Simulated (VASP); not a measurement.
# CaMg2 (P6_3/mmc) in VASP: notebook

CaMg2 is run at these levels: r2SCAN; tasks: single point.

Everything below comes from runs of VASP 6.6.1. Logs are shortened: lines on timing, memory, paths and dates and some standing lists are left out, and cuts for length are marked.

## Step 1: The cell of the first run

Symmetry: P6_3/mmc, No. 194, hexagonal system. The conventional cell has a = 6.171 Å, b = 6.171 Å, c = 9.882 Å, α = 90.00°, β = 90.00°, γ = 120.00°. Ca (site symmetry 3m) has 12 Mg at 3.55 to 3.62 Å and 4 Ca at 3.71 to 3.77 Å within 4.7 Å. Mg (site symmetry -3m) has 6 Mg at 3.06 Å and 6 Ca at 3.62 Å within 4.0 Å. Within 4.0 Å of Mg (site symmetry mm2) lie 6 Mg at 3.05 to 3.12 Å and 6 Ca at 3.55 to 3.60 Å.

## Step 2: Single point, r2SCAN

Contents of POSCAR:

```
CaMg2
1.0
    6.1713270871     -0.0000000029      0.0000000000
   -3.0856635411      5.3445260339      0.0000000000
    0.0000000000      0.0000000000      9.8823228400
Ca Mg
4 8
Direct
    0.3333333333      0.6666666667      0.0620409709
    0.6666666667      0.3333333333      0.5620409709
    0.3333333333      0.6666666667      0.4379590291
    0.6666666667      0.3333333333      0.9379590291
    0.0000000000      0.0000000000      0.0000000000
    0.0000000000      0.0000000000      0.5000000000
    0.8313458825      0.6626917650      0.2500000000
    0.1686541175      0.8313458825      0.7500000000
    0.3373082350      0.1686541175      0.2500000000
    0.1686541175      0.3373082350      0.7500000000
    0.8313458825      0.1686541175      0.2500000000
    0.6626917650      0.8313458825      0.7500000000
```

Contents of INCAR.step1:

```
SYSTEM = CaMg2
PREC = Accurate ; ENCUT = 520
ISMEAR = -1 ; SIGMA = 0.1
LREAL = .False. ; LASPH = .True.
NELM = 80 ; NBANDS = 40
GGA = PE ; ALGO = Normal
EDIFF = 1E-4 ; LWAVE = .True.
LCHARG = .False.
```

Contents of INCAR.step2:

```
SYSTEM = CaMg2
PREC = Accurate ; ENCUT = 520
EDIFF = 1E-7 ; ISMEAR = -1
SIGMA = 0.1 ; LREAL = .False.
LASPH = .True. ; NELM = 80
ALGO = Normal ; ISIF = 2
LWAVE = .False. ; LCHARG = .False.
METAGGA = R2SCAN ; LMIXTAU = .True.
NBANDS = 40 ; ISTART = 1
```

Contents of KPOINTS:

```
regular mesh
0
Gamma
  6 6 4
  0 0 0
```

Potentials or basis: VASP PAW PBE potentials, release 64 (Ca_sv, Mg).

The run is started by

```bash
$ cat potpaw_PBE.64/Ca_sv/POTCAR potpaw_PBE.64/Mg/POTCAR > POTCAR
$ cp INCAR.step1 INCAR
$ mpirun -np 1 vasp_std > vasp.out
$ cp INCAR.step2 INCAR
$ mpirun -np 1 vasp_std > vasp.out
```

OUTCAR:

```text
SYSTEM = CaMg2
   PREC = Accurate
   ENCUT = 520
   EDIFF = 1E-7
   ISMEAR = -1
   LREAL = .False.
   LASPH = .True.
   NELM = 80
   ISIF = 2
   METAGGA = R2SCAN
   ISTART = 1

 ion  position               nearest neighbor table
   1  0.333  0.667  0.062-
   2  0.667  0.333  0.562-
   3  0.333  0.667  0.438-
   4  0.667  0.333  0.938-
   5  0.000  0.000  0.000-   7 3.06  10 3.06   9 3.06  12 3.06  11 3.06   8 3.06
   6  0.000  0.000  0.500-   7 3.06  10 3.06   9 3.06  12 3.06  11 3.06   8 3.06
   7  0.831  0.663  0.250-   9 3.05  11 3.05   5 3.06   6 3.06   9 3.12  11 3.12
   8  0.169  0.831  0.750-  10 3.05  12 3.05   5 3.06   6 3.06  10 3.12  12 3.12
   9  0.337  0.169  0.250-   7 3.05  11 3.05   5 3.06   6 3.06   7 3.12  11 3.12
  10  0.169  0.337  0.750-  12 3.05   8 3.05   5 3.06   6 3.06  12 3.12   8 3.12
  11  0.831  0.169  0.250-   7 3.05   9 3.05   5 3.06   6 3.06   7 3.12   9 3.12
  12  0.663  0.831  0.750-  10 3.05   8 3.05   5 3.06   6 3.06  10 3.12   8 3.12

  LATTYP: Found a hexagonal cell.
 ALAT       =     6.1713270871
 C/A-ratio  =     1.6013286446

  Lattice vectors:

 A1 = (   6.1713270871,  -0.0000000029,   0.0000000000)
 A2 = (  -3.0856635411,   5.3445260339,   0.0000000000)
 A3 = (   0.0000000000,   0.0000000000,   9.8823228400)

Analysis of symmetry for initial positions (statically):
=====================================================================
 Subroutine PRICEL returns:
 Original cell was already a primitive cell.

 Routine SETGRP: Setting up the symmetry group for a
 hexagonal supercell.

 Subroutine GETGRP returns: Found 24 space group operations
 (whereof 12 operations were pure point group operations)
 out of a pool of 24 trial point group operations.

The static configuration has the point symmetry D_3d.
 The point group associated with its full space group is D_6h.

Analysis of symmetry for dynamics (positions and initial velocities):
=====================================================================
 Subroutine PRICEL returns:
 Original cell was already a primitive cell.

 Routine SETGRP: Setting up the symmetry group for a
 hexagonal supercell.

 Subroutine GETGRP returns: Found 24 space group operations
 (whereof 12 operations were pure point group operations)
 out of a pool of 24 trial point group operations.

The dynamic configuration has the point symmetry D_3d.
 The point group associated with its full space group is D_6h.

 Subroutine INISYM returns: Found 24 space group operations
 (whereof 12 operations are pure point group operations),
 and found     1 'primitive' translations

----------------------------------------------------------------------------------------

                                     Primitive cell

  volume of cell :     325.9469

  direct lattice vectors                    reciprocal lattice vectors
     6.171327087 -0.000000003  0.000000000     0.162039702  0.093553665  0.000000000
    -3.085663541  5.344526034  0.000000000     0.000000000  0.187107331  0.000000000
     0.000000000  0.000000000  9.882322840     0.000000000  0.000000000  0.101190784

  length of vectors
     6.171327087  6.171327087  9.882322840     0.187107331  0.187107331  0.101190784

  position of ions in fractional coordinates (direct lattice)
     0.333333333  0.666666667  0.062040971
     0.666666667  0.333333333  0.562040971
     0.333333333  0.666666667  0.437959029
     0.666666667  0.333333333  0.937959029
     0.000000000  0.000000000  0.000000000
     0.000000000  0.000000000  0.500000000
     0.831345883  0.662691765  0.250000000
     0.168654117  0.831345883  0.750000000
     0.337308235  0.168654117  0.250000000
     0.168654117  0.337308235  0.750000000
     0.831345883  0.168654117  0.250000000
     0.662691765  0.831345883  0.750000000

  ion indices of the primitive-cell ions
   primitive index   ion index
                 1           1
                 2           2
                 3           3
                 4           4
                 5           5
                 6           6
                 7           7
                 8           8
                 9           9
                10          10
                11          11
                12          12

----------------------------------------------------------------------------------------

 KPOINTS: regular mesh

Automatic generation of k-mesh.
 Grid dimensions read from file:
 generate k-points for:    6    6    4

 Generating k-lattice:

  Cartesian coordinates                     Fractional coordinates (reciprocal lattice)
     0.027006617  0.015592278  0.000000000     0.166666667 -0.000000000  0.000000000
     0.000000000  0.031184555  0.000000000    -0.000000000  0.166666667  0.000000000
     0.000000000  0.000000000  0.025297696     0.000000000  0.000000000  0.250000000

  Length of vectors
     0.031184555  0.031184555  0.025297696

  Shift w.r.t. Gamma in fractional coordinates (k-lattice)
     0.000000000  0.000000000  0.000000000

 Subroutine IBZKPT returns following result:
 ===========================================

 Found     21 irreducible k-points:

 Following reciprocal coordinates:
            Coordinates               Weight
  0.000000  0.000000  0.000000      1.000000
  0.166667  0.000000  0.000000      6.000000
  0.333333  0.000000  0.000000      6.000000
  0.500000  0.000000  0.000000      3.000000
  0.166667  0.166667  0.000000      6.000000
  0.333333  0.166667  0.000000     12.000000
[... 13 lines left out ...]
  0.333333  0.166667  0.500000     12.000000
  0.333333  0.333333  0.500000      2.000000
   k-points           NKPTS =     21   k-points in BZ     NKDIM =     21   number of bands    NBANDS=     40
   number of dos      NEDOS =    301   number of ions     NIONS =     12
   total plane-waves  NPLWV = 184320
   dimension x,y,z NGX =    48 NGY =   48 NGZ =   80
   dimension x,y,z NGXF=    96 NGYF=   96 NGZF=  160
   ions per type =               4   8
   NGX,Y,Z   is equivalent  to a cutoff of  12.93, 12.93, 13.46 a.u.
   NGXF,Y,Z  is equivalent  to a cutoff of  25.86, 25.86, 26.92 a.u.
 SYSTEM =  CaMg2
   PREC   = accura    normal or accurate (medium, high low for compatibility)
   ISTART =      1    job   : 0-new  1-cont  2-samecut
   ICHARG =      0    charge: 1-file 2-atom 10-const
   ISPIN  =      1    spin polarized calculation?
   LNONCOLLINEAR =      F non collinear calculations
   LSORBIT =      F    spin-orbit coupling
   LASPH  =      T    aspherical Exc in radial PAW
   ENCUT  =  520.0 eV  38.22 Ry    6.18 a.u.  11.47 11.47 18.37*2*pi/ulx,y,z
   NELM   =     80;   NELMIN=  2; NELMDL=  0     # of ELM steps
   EDIFF  = 0.1E-06   stopping-criterion for ELM
   LREAL  =      F    real-space projection
   EDIFFG = 0.1E-05   stopping-criterion for IOM
   NSW    =      0    number of steps for IOM
   IBRION =     -1    ionic relax: 0-MD 1-quasi-New 2-CG
   NFREE  =      0    steps in history (QN), initial steepest desc. (CG)
   ISIF   =      2    stress and relaxation
   ISYM   =      2    0-nonsym 1-usesym 2-fastsym
   POTIM  = 0.5000    time-step for ionic-motion
   TEBEG  =    0.0;   TEEND  =   0.0 temperature during run
   PSTRESS=    0.0 pullay stress
   NELECT =      56.0000    total number of electrons
   NUPDOWN=      -1.0000    fix difference up-down
   EMIN   =  10.00;   EMAX   =-10.00  energy-range for DOS
   EFERMI =   0.00;   METHOD = LEGACY
   ISMEAR =    -1;   SIGMA  =   0.10  broadening in eV -4-tet -1-fermi 0-gaus
   EFERMI_NEDOS =   21; number of points for ismear=-14 and -15
   IALGO  =     38    algorithm
   IMIX   =      4    mixing-type and parameters
     AMIX     =   0.40;   BMIX     =  1.00
     AMIX_MAG =   1.60;   BMIX_MAG =  1.00
  volume/ion in A,a.u.               =      27.16       183.30
  Fermi-wavevector in a.u.,A,eV,Ry     =   0.910099  1.719837 11.269433  0.828280
  Thomas-Fermi vector in A             =   2.034221
   LORBIT       =      0    0 simple, 1 ext, 2 COOP (PROOUT), +10 PAW based schemes
   METAGGA = R2SCAN    functional components
   LHFCALC =     F    Hartree Fock is set to
   AEXX    =    0.0000 exact exchange contribution
   IVDW    =     0    specifies the selected vdW correction
   LEPSILON=     F    determine dielectric tensor
   LRPA    =     F    only Hartree local field effects (RPA)
 non-spin polarized calculation
  energy-cutoff  :      520.00
  volume of cell :      325.95
 maximum number of plane-waves:      8857
 NGX is ok and might be reduce to    48
   NGX = 23   NGY = 23   NGZ = 37

 number of electron      56.0000000 magnetization

 Free energy of the ion-electron system (eV)
  ---------------------------------------------------
  ext. energy  EPLUGINS =         0.00000000
  ---------------------------------------------------
  free energy    TOTEN  =       -62.92400667 eV

  energy without entropy =      -62.67554010  energy(sigma->0) =      -62.79977338

 E-fermi :   2.5037     XC(G=0):  -8.9110

 val. band max:        2.5031049298   @ k =   0.1667   0.0000   0.5000
 cond. band min:       2.5055182166   @ k =   0.5000   0.0000   0.2500
 fundamental gap:      0.0024132868
 Fermi energy:         2.5036698353

 k-point     1 :       0.0000    0.0000    0.0000
  band No.  band energies     occupation
      1     -40.7856      2.00000
      2     -40.7810      2.00000
      3     -40.7740      2.00000
      4     -40.7695      2.00000
      5     -20.9502      2.00000
      6     -20.9492      2.00000
[... 32 lines left out ...]
     39       5.4596      0.00000
     40       5.5097      0.00000

 k-point     2 :       0.1667    0.0000    0.0000
  band No.  band energies     occupation
      1     -40.7849      2.00000
      2     -40.7803      2.00000
      3     -40.7747      2.00000
      4     -40.7702      2.00000
      5     -20.9543      2.00000
      6     -20.9505      2.00000
[... 32 lines left out ...]
     39       5.0342      0.00000
     40       5.3339      0.00000

 k-point     3 :       0.3333    0.0000    0.0000
  band No.  band energies     occupation
      1     -40.7831      2.00000
      2     -40.7785      2.00000
      3     -40.7765      2.00000
      4     -40.7719      2.00000
      5     -20.9584      2.00000
      6     -20.9532      2.00000
[... 32 lines left out ...]
     39       5.1622      0.00000
     40       5.2788      0.00000

 k-point     4 :       0.5000    0.0000    0.0000
  band No.  band energies     occupation
      1     -40.7817      2.00000
      2     -40.7779      2.00000
      3     -40.7771      2.00000
      4     -40.7733      2.00000
      5     -20.9594      2.00000
      6     -20.9548      2.00000
[... 32 lines left out ...]
     39       4.9403      0.00000
     40       5.0887      0.00000
[... 643 lines left out ...]
     39       5.2390      0.00000
     40       5.2390      0.00000

 k-point    20 :       0.3333    0.1667    0.5000
  band No.  band energies     occupation
      1     -40.7805      2.00000
      2     -40.7805      2.00000
      3     -40.7745      2.00000
      4     -40.7745      2.00000
      5     -20.9557      2.00000
      6     -20.9557      2.00000
[... 32 lines left out ...]
     39       5.4360      0.00000
     40       5.4360      0.00000

 k-point    21 :       0.3333    0.3333    0.5000
  band No.  band energies     occupation
      1     -40.7798      2.00000
      2     -40.7798      2.00000
      3     -40.7752      2.00000
      4     -40.7752      2.00000
      5     -20.9560      2.00000
      6     -20.9560      2.00000
[... 32 lines left out ...]
     39       5.2760      0.00000
     40       5.2760      0.00000

------------------------ aborting loop because EDIFF is reached ----------------------------------------

  FORCE on cell =-STRESS in cart. coord.  units (eV):
  Direction    XX          YY          ZZ          XY          YZ          ZX
  --------------------------------------------------------------------------------------
  -------------------------------------------------------------------------------------
  Total        2.4724493      2.4724493      3.0064388     -0.0000000      0.0000000      0.0000000
  in kB       12.1532149     12.1532149     14.7780165     -0.0000000      0.0000000      0.0000000
  external PRESSURE =      13.0281487 kB  Pullay stress =       0.0000000 kB

 VOLUME and BASIS-vectors are now :
 -----------------------------------------------------------------------------
  energy-cutoff  :      520.00
  volume of cell :      325.95
      direct lattice vectors                 reciprocal lattice vectors
     6.171327087 -0.000000003  0.000000000     0.162039702  0.093553665  0.000000000
    -3.085663541  5.344526034  0.000000000     0.000000000  0.187107331  0.000000000
     0.000000000  0.000000000  9.882322840     0.000000000  0.000000000  0.101190784

 POSITION                                       TOTAL-FORCE (eV/Angst)
 -----------------------------------------------------------------------------------
      0.00000      3.56302      0.61311        -0.000000     -0.000000     -0.001257
      3.08566      1.78151      5.55427        -0.000000     -0.000000     -0.001257
      0.00000      3.56302      4.32805        -0.000000     -0.000000      0.001257
      3.08566      1.78151      9.26921        -0.000000     -0.000000      0.001257
      0.00000      0.00000      0.00000        -0.000000     -0.000000      0.000000
      0.00000      0.00000      4.94116        -0.000000     -0.000000      0.000000
      3.08566      3.54177      2.47058         0.000000      0.006648      0.000000
     -1.52443      4.44315      7.41174        -0.005757      0.003324      0.000000
      1.56123      0.90138      2.47058        -0.005757     -0.003324      0.000000
      0.00000      1.80275      7.41174        -0.000000     -0.006648      0.000000
      4.61010      0.90138      2.47058         0.005757     -0.003324      0.000000
      1.52443      4.44315      7.41174         0.005757      0.003324      0.000000
 -----------------------------------------------------------------------------------
    total drift:                               -0.000000      0.000000     -0.000000

  FREE ENERGIE OF THE ION-ELECTRON SYSTEM (eV)
  ---------------------------------------------------
  free  energy   TOTEN  =       -62.9240066687 eV

  energy  without entropy=      -62.6755400952  energy(sigma->0) =      -62.79977338
```

Run time: 11 min. Hardware: 1 thread of Intel Xeon 6975P-C (Granite Rapids), shared host; peak memory 0.6 GiB.

What came out:

| Quantity | Value |
| --- | --- |
| Free energy | -62.9240 eV |
| Pressure | 1.3 GPa |
| Largest force | 0.007 eV/Å |
| Band gap on the k mesh | zero (bands 28 and 29 overlap by 0.81 eV) |

Forces on the atoms (eV/Å):
```
Ca   0.000  0.000 -0.001
Ca   0.000  0.000 -0.001
Ca   0.000  0.000  0.001
Ca   0.000  0.000  0.001
Mg   0.000  0.000  0.000
Mg   0.000  0.000  0.000
Mg   0.000  0.007  0.000
Mg  -0.006  0.003  0.000
Mg  -0.006 -0.003  0.000
Mg   0.000 -0.007  0.000
Mg   0.006 -0.003  0.000
Mg   0.006  0.003  0.000
```

Levels at points of the mesh, in eV from the Fermi level:
| k point | band 25 | band 26 | band 27 | band 28 | band 29 | band 30 | band 31 | band 32 |
| --- | --- | --- | --- | --- | --- | --- | --- | --- |
| (0.00, 0.00, 0.00) | -0.49 | -0.49 | -0.32 | -0.32 | -0.22 | -0.22 | 0.00 | 0.00 |
| (0.50, 0.00, 0.00) | -1.30 | -0.91 | -0.26 | -0.06 | 0.17 | 1.04 | 1.09 | 1.23 |
| (0.00, 0.00, 0.50) | -1.06 | -1.06 | -0.37 | -0.37 | -0.37 | -0.37 | 0.71 | 0.71 |
| (0.50, 0.00, 0.50) | -1.56 | -1.56 | -0.66 | -0.66 | 0.55 | 0.55 | 1.20 | 1.20 |

Caveat: the PAW data sets were made with another functional, which shifts forces and pressure a little.

(Continued in part 2 of 2.)

The gap in the log of VASP goes by the Fermi energy; the results here count the filled bands.